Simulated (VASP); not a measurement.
# H2PdO2 in VASP: single point with LDA

Aim: the single point of H2PdO2 with LDA.

Everything below comes from runs of VASP 6.6.1. Logs are shortened: lines on timing, memory, paths and dates and some standing lists are left out, and cuts for length are marked.

## 1. The structure

The cell holds a slab with vacuum, 5 atoms: a = 3.562 Å, b = 3.562 Å, c = 18.710 Å, α = 90.00°, β = 90.00°, γ = 120.00°.

## 2. Single point, LDA

Contents of INCAR:

```
SYSTEM = H2PdO2
ALGO = Normal
EDIFF = 1E-6
ENCUT = 520
GGA = CA
ISIF = 2
ISMEAR = -1
LASPH = .TRUE.
LCHARG = .TRUE.
LELF = .TRUE.
LREAL = .FALSE.
LVHAR = .TRUE.
LWAVE = .FALSE.
NBANDS = 20
NELM = 100
PREC = Accurate
SIGMA = 0.05
```

Contents of KPOINTS:

```
k-points
0
G
  11 11 1
  0 0 0
```

Contents of POSCAR:

```
H2PdO2
1.0
    3.5622570567     -0.0000000032      0.0000000000
   -1.7811285256      3.0850051075      0.0000000000
    0.0000000000      0.0000000000     18.7100000000
Pd O H
1 2 2
Direct
    0.3333333333      0.6666666667      0.5000000000
    0.0000000000      0.0000000000      0.5470830210
    0.6666666667      0.3333333333      0.4529169790
    0.0000000000      0.0000000000      0.5992762751
    0.6666666667      0.3333333333      0.4007237249
```

Potentials or basis: VASP PAW LDA potentials, release 64 (Pd, O, H).

Command:

```bash
$ cat potpaw_LDA.64/Pd/POTCAR potpaw_LDA.64/O/POTCAR potpaw_LDA.64/H/POTCAR > POTCAR
$ mpirun -np 1 vasp_std > vasp.out
```

OUTCAR:

```text
SYSTEM = H2PdO2
   EDIFF = 1E-6
   ENCUT = 520
   GGA = CA
   ISIF = 2
   ISMEAR = -1
   LASPH = .TRUE.
   LREAL = .FALSE.
   NELM = 100
   PREC = Accurate

 ion  position               nearest neighbor table
   1  0.333  0.667  0.500-   3 2.24   3 2.24   2 2.24   2 2.24   2 2.24   3 2.24
   2  0.000  0.000  0.547-   4 0.98   1 2.24   1 2.24   1 2.24
   3  0.667  0.333  0.453-   5 0.98   1 2.24   1 2.24   1 2.24
   4  0.000  0.000  0.599-   2 0.98
   5  0.667  0.333  0.401-   3 0.98

  LATTYP: Found a hexagonal cell.
 ALAT       =     3.5622570567
 C/A-ratio  =     5.2522880023

  Lattice vectors:

 A1 = (   3.5622570567,  -0.0000000032,   0.0000000000)
 A2 = (  -1.7811285256,   3.0850051075,   0.0000000000)
 A3 = (   0.0000000000,   0.0000000000,  18.7100000000)

Analysis of symmetry for initial positions (statically):
=====================================================================
 Subroutine PRICEL returns:
 Original cell was already a primitive cell.

 Routine SETGRP: Setting up the symmetry group for a
 hexagonal supercell.

 Subroutine GETGRP returns: Found 12 space group operations
 (whereof  6 operations were pure point group operations)
 out of a pool of 24 trial point group operations.

The static configuration has the point symmetry C_3v.
 The point group associated with its full space group is D_3d.

Analysis of symmetry for dynamics (positions and initial velocities):
=====================================================================
 Subroutine PRICEL returns:
 Original cell was already a primitive cell.

 Routine SETGRP: Setting up the symmetry group for a
 hexagonal supercell.

 Subroutine GETGRP returns: Found 12 space group operations
 (whereof  6 operations were pure point group operations)
 out of a pool of 24 trial point group operations.

The dynamic configuration has the point symmetry C_3v.
 The point group associated with its full space group is D_3d.

 Subroutine INISYM returns: Found 12 space group operations
 (whereof  6 operations are pure point group operations),
 and found     1 'primitive' translations

----------------------------------------------------------------------------------------

                                     Primitive cell

  volume of cell :     205.6151

  direct lattice vectors                    reciprocal lattice vectors
     3.562257057 -0.000000003  0.000000000     0.280720898  0.162074286  0.000000000
    -1.781128526  3.085005107  0.000000000     0.000000000  0.324148572  0.000000000
     0.000000000  0.000000000 18.710000000     0.000000000  0.000000000  0.053447354

  length of vectors
     3.562257057  3.562257057 18.710000000     0.324148572  0.324148572  0.053447354

  position of ions in fractional coordinates (direct lattice)
     0.333333333  0.666666667  0.500000000
     0.000000000  0.000000000  0.547083021
     0.666666667  0.333333333  0.452916979
     0.000000000  0.000000000  0.599276275
     0.666666667  0.333333333  0.400723725

  ion indices of the primitive-cell ions
   primitive index   ion index
                 1           1
                 2           2
                 3           3
                 4           4
                 5           5

----------------------------------------------------------------------------------------

 KPOINTS: k-points

Automatic generation of k-mesh.
 Grid dimensions read from file:
 generate k-points for:   11   11    1

 Generating k-lattice:

  Cartesian coordinates                     Fractional coordinates (reciprocal lattice)
     0.025520082  0.014734026  0.000000000     0.090909091  0.000000000  0.000000000
     0.000000000  0.029468052  0.000000000    -0.000000000  0.090909091  0.000000000
     0.000000000  0.000000000  0.053447354     0.000000000  0.000000000  1.000000000

  Length of vectors
     0.029468052  0.029468052  0.053447354

  Shift w.r.t. Gamma in fractional coordinates (k-lattice)
     0.000000000  0.000000000  0.000000000

 Subroutine IBZKPT returns following result:
 ===========================================

 Found     16 irreducible k-points:

 Following reciprocal coordinates:
            Coordinates               Weight
  0.000000  0.000000  0.000000      1.000000
  0.090909  0.000000  0.000000      6.000000
  0.181818  0.000000  0.000000      6.000000
  0.272727  0.000000  0.000000      6.000000
  0.363636  0.000000  0.000000      6.000000
  0.454545  0.000000  0.000000      6.000000
[... 8 lines left out ...]
  0.272727  0.272727  0.000000      6.000000
  0.363636  0.272727  0.000000      6.000000
   k-points           NKPTS =     16   k-points in BZ     NKDIM =     16   number of bands    NBANDS=     20
   number of dos      NEDOS =    301   number of ions     NIONS =      5
   total plane-waves  NPLWV = 109760
   dimension x,y,z NGX =    28 NGY =   28 NGZ =  140
   dimension x,y,z NGXF=    56 NGYF=   56 NGZF=  280
   ions per type =               1   2   2
   NGX,Y,Z   is equivalent  to a cutoff of  13.07, 13.07, 12.44 a.u.
   NGXF,Y,Z  is equivalent  to a cutoff of  26.13, 26.13, 24.88 a.u.
 SYSTEM =  H2PdO2
   PREC   = accura    normal or accurate (medium, high low for compatibility)
   ISTART =      0    job   : 0-new  1-cont  2-samecut
   ICHARG =      2    charge: 1-file 2-atom 10-const
   ISPIN  =      1    spin polarized calculation?
   LNONCOLLINEAR =      F non collinear calculations
   LSORBIT =      F    spin-orbit coupling
   LASPH  =      T    aspherical Exc in radial PAW
   ENCUT  =  520.0 eV  38.22 Ry    6.18 a.u.   6.62  6.62 34.79*2*pi/ulx,y,z
   NELM   =    100;   NELMIN=  2; NELMDL= -5     # of ELM steps
   EDIFF  = 0.1E-05   stopping-criterion for ELM
   LREAL  =      F    real-space projection
   EDIFFG = 0.1E-04   stopping-criterion for IOM
   NSW    =      0    number of steps for IOM
   IBRION =     -1    ionic relax: 0-MD 1-quasi-New 2-CG
   NFREE  =      0    steps in history (QN), initial steepest desc. (CG)
   ISIF   =      2    stress and relaxation
   ISYM   =      2    0-nonsym 1-usesym 2-fastsym
   POTIM  = 0.5000    time-step for ionic-motion
   TEBEG  =    0.0;   TEEND  =   0.0 temperature during run
   PSTRESS=    0.0 pullay stress
   NELECT =      24.0000    total number of electrons
   NUPDOWN=      -1.0000    fix difference up-down
   EMIN   =  10.00;   EMAX   =-10.00  energy-range for DOS
   EFERMI =   0.00;   METHOD = LEGACY
   ISMEAR =    -1;   SIGMA  =   0.05  broadening in eV -4-tet -1-fermi 0-gaus
   EFERMI_NEDOS =   21; number of points for ismear=-14 and -15
   IALGO  =     38    algorithm
   IMIX   =      4    mixing-type and parameters
     AMIX     =   0.40;   BMIX     =  1.00
     AMIX_MAG =   1.60;   BMIX_MAG =  1.00
  volume/ion in A,a.u.               =      41.12       277.51
  Fermi-wavevector in a.u.,A,eV,Ry     =   0.800068  1.511909  8.709210  0.640109
  Thomas-Fermi vector in A             =   1.907293
   LORBIT       =      0    0 simple, 1 ext, 2 COOP (PROOUT), +10 PAW based schemes
   GGA     = CA    functional components
   LHFCALC =     F    Hartree Fock is set to
   AEXX    =    0.0000 exact exchange contribution
   IVDW    =     0    specifies the selected vdW correction
   LEPSILON=     F    determine dielectric tensor
   LRPA    =     F    only Hartree local field effects (RPA)
 non-spin polarized calculation
  energy-cutoff  :      520.00
  volume of cell :      205.62
 maximum number of plane-waves:      5601
 NGX is ok and might be reduce to    28
   NGX = 13   NGY = 13   NGZ = 69

 number of electron      23.9999994 magnetization

 Free energy of the ion-electron system (eV)
  ---------------------------------------------------
  ext. energy  EPLUGINS =         0.00000000
  ---------------------------------------------------
  free energy    TOTEN  =       -27.02497889 eV

  energy without entropy =      -27.00682884  energy(sigma->0) =      -27.01590387

 E-fermi :  -1.3061     XC(G=0):  -3.1385

 val. band max:       -1.4570535663   @ k =   0.2727   0.2727   0.0000
 cond. band min:      -1.2520670342   @ k =   0.2727   0.1818   0.0000
 fundamental gap:      0.2049865322
 Fermi energy:        -1.3061334634

 k-point     1 :       0.0000    0.0000    0.0000
  band No.  band energies     occupation
      1     -21.7300      2.00000
      2     -21.1009      2.00000
      3     -10.0357      2.00000
      4      -7.9056      2.00000
      5      -7.3563      2.00000
      6      -7.3563      2.00000
[... 12 lines left out ...]
     19       4.0624      0.00000
     20       4.6517      0.00000

 k-point     2 :       0.0909    0.0000    0.0000
  band No.  band energies     occupation
      1     -21.7038      2.00000
      2     -21.1095      2.00000
      3      -9.9868      2.00000
      4      -8.1684      2.00000
      5      -7.3018      2.00000
      6      -7.0207      2.00000
[... 12 lines left out ...]
     19       4.2422      0.00000
     20       4.7794      0.00000

 k-point     3 :       0.1818    0.0000    0.0000
  band No.  band energies     occupation
      1     -21.6313      2.00000
      2     -21.1335      2.00000
      3      -9.8487      2.00000
      4      -8.5006      2.00000
      5      -7.1478      2.00000
      6      -6.4985      2.00000
[... 12 lines left out ...]
     19       4.7201      0.00000
     20       5.1514      0.00000

 k-point     4 :       0.2727    0.0000    0.0000
  band No.  band energies     occupation
      1     -21.5312      2.00000
      2     -21.1690      2.00000
      3      -9.6484      2.00000
      4      -8.7464      2.00000
      5      -6.9240      2.00000
      6      -6.1317      2.00000
[... 12 lines left out ...]
     19       5.3711      0.00000
     20       5.7080      0.00000

 k-point     5 :       0.3636    0.0000    0.0000
  band No.  band energies     occupation
      1     -21.4270      2.00000
      2     -21.2123      2.00000
      3      -9.4338      2.00000
      4      -8.9075      2.00000
      5      -6.6859      2.00000
      6      -6.5745      2.00000
[... 12 lines left out ...]
     19       5.4538      0.00000
     20       5.8419      0.00000

 k-point     6 :       0.4545    0.0000    0.0000
  band No.  band energies     occupation
      1     -21.3401      2.00000
      2     -21.2623      2.00000
      3      -9.2758      2.00000
      4      -9.0009      2.00000
      5      -6.8236      2.00000
      6      -6.5199      2.00000
[... 12 lines left out ...]
     19       5.4277      0.00000
     20       5.9343      0.00000

 k-point     7 :       0.0909    0.0909    0.0000
  band No.  band energies     occupation
      1     -21.6544      2.00000
      2     -21.1257      2.00000
      3      -9.8930      2.00000
      4      -8.4182      2.00000
      5      -7.2008      2.00000
      6      -6.6359      2.00000
[... 12 lines left out ...]
     19       4.5699      0.00000
     20       5.0299      0.00000
[... 93 lines left out ...]
 k-point    12 :       0.1818    0.1818    0.0000
  band No.  band energies     occupation
      1     -21.4823      2.00000
      2     -21.1860      2.00000
      3      -9.5320      2.00000
      4      -8.8186      2.00000
      5      -6.8618      2.00000
      6      -6.2526      2.00000
[... 12 lines left out ...]
     19       5.6931      0.00000
     20       5.9922      0.00000

 k-point    13 :       0.2727    0.1818    0.0000
  band No.  band energies     occupation
      1     -21.3947      2.00000
      2     -21.2219      2.00000
      3      -9.3194      2.00000
      4      -8.9262      2.00000
      5      -6.7188      2.00000
      6      -6.5918      2.00000
[... 12 lines left out ...]
     19       5.6611      0.00000
     20       6.0297      0.00000

 k-point    14 :       0.3636    0.1818    0.0000
  band No.  band energies     occupation
      1     -21.3246      2.00000
      2     -21.2604      2.00000
      3      -9.1501      2.00000
      4      -8.9991      2.00000
      5      -6.8378      2.00000
      6      -6.5949      2.00000
[... 12 lines left out ...]
     19       5.8038      0.00000
     20       6.1244      0.00000

 k-point    15 :       0.2727    0.2727    0.0000
  band No.  band energies     occupation
      1     -21.3316      2.00000
      2     -21.2506      2.00000
      3      -9.1317      2.00000
      4      -8.9762      2.00000
      5      -6.8127      2.00000
      6      -6.6174      2.00000
[... 12 lines left out ...]
     19       5.6284      0.00000
     20       5.8884      0.00000

 k-point    16 :       0.3636    0.2727    0.0000
  band No.  band energies     occupation
      1     -21.2951      2.00000
      2     -21.2742      2.00000
      3      -9.0260      2.00000
      4      -9.0142      2.00000
      5      -6.8980      2.00000
      6      -6.5769      2.00000
[... 12 lines left out ...]
     19       5.7667      0.00000
     20       6.3171      0.00000

------------------------ aborting loop because EDIFF is reached ----------------------------------------

  FORCE on cell =-STRESS in cart. coord.  units (eV):
  Direction    XX          YY          ZZ          XY          YZ          ZX
  --------------------------------------------------------------------------------------
  -------------------------------------------------------------------------------------
  Total       -3.1318480     -3.1318480     -0.7360279      0.0000000     -0.0000000      0.0000000
  in kB      -24.4037367    -24.4037367     -5.7352183      0.0000000     -0.0000000      0.0000000
  external PRESSURE =     -18.1808973 kB  Pullay stress =       0.0000000 kB

 VOLUME and BASIS-vectors are now :
 -----------------------------------------------------------------------------
  energy-cutoff  :      520.00
  volume of cell :      205.62
      direct lattice vectors                 reciprocal lattice vectors
     3.562257057 -0.000000003  0.000000000     0.280720898  0.162074286  0.000000000
    -1.781128526  3.085005107  0.000000000     0.000000000  0.324148572  0.000000000
     0.000000000  0.000000000 18.710000000     0.000000000  0.000000000  0.053447354

 POSITION                                       TOTAL-FORCE (eV/Angst)
 -----------------------------------------------------------------------------------
      0.00000      2.05667      9.35500         0.000000     -0.000000     -0.000000
      0.00000      0.00000     10.23592         0.000000     -0.000000     -0.929536
      1.78113      1.02834      8.47408        -0.000000      0.000000      0.929536
      0.00000      0.00000     11.21246         0.000000     -0.000000      0.265167
      1.78113      1.02834      7.49754         0.000000     -0.000000     -0.265167
 -----------------------------------------------------------------------------------
    total drift:                                0.000000     -0.000000      0.000065

  FREE ENERGIE OF THE ION-ELECTRON SYSTEM (eV)
  ---------------------------------------------------
  free  energy   TOTEN  =       -27.0249788945 eV

  energy  without entropy=      -27.0068288403  energy(sigma->0) =      -27.01590387
```

It took 1.8 min on 1 thread of Intel Xeon Platinum 8259CL at 2.50GHz (Skylake/Cascade Lake), shared host; peak memory 0.29 GiB.

What came out:

```yaml
Free_energy: -27.0250 eV
Largest_force: 0.930 eV/Å
Band_gap_on_the_k_mesh: none (metal or under the smearing width)
```

Forces on the atoms (eV/Å):
```
Pd   0.000  0.000  0.000
O    0.000  0.000 -0.930
O    0.000  0.000  0.930
H    0.000  0.000  0.265
H    0.000  0.000 -0.265
```
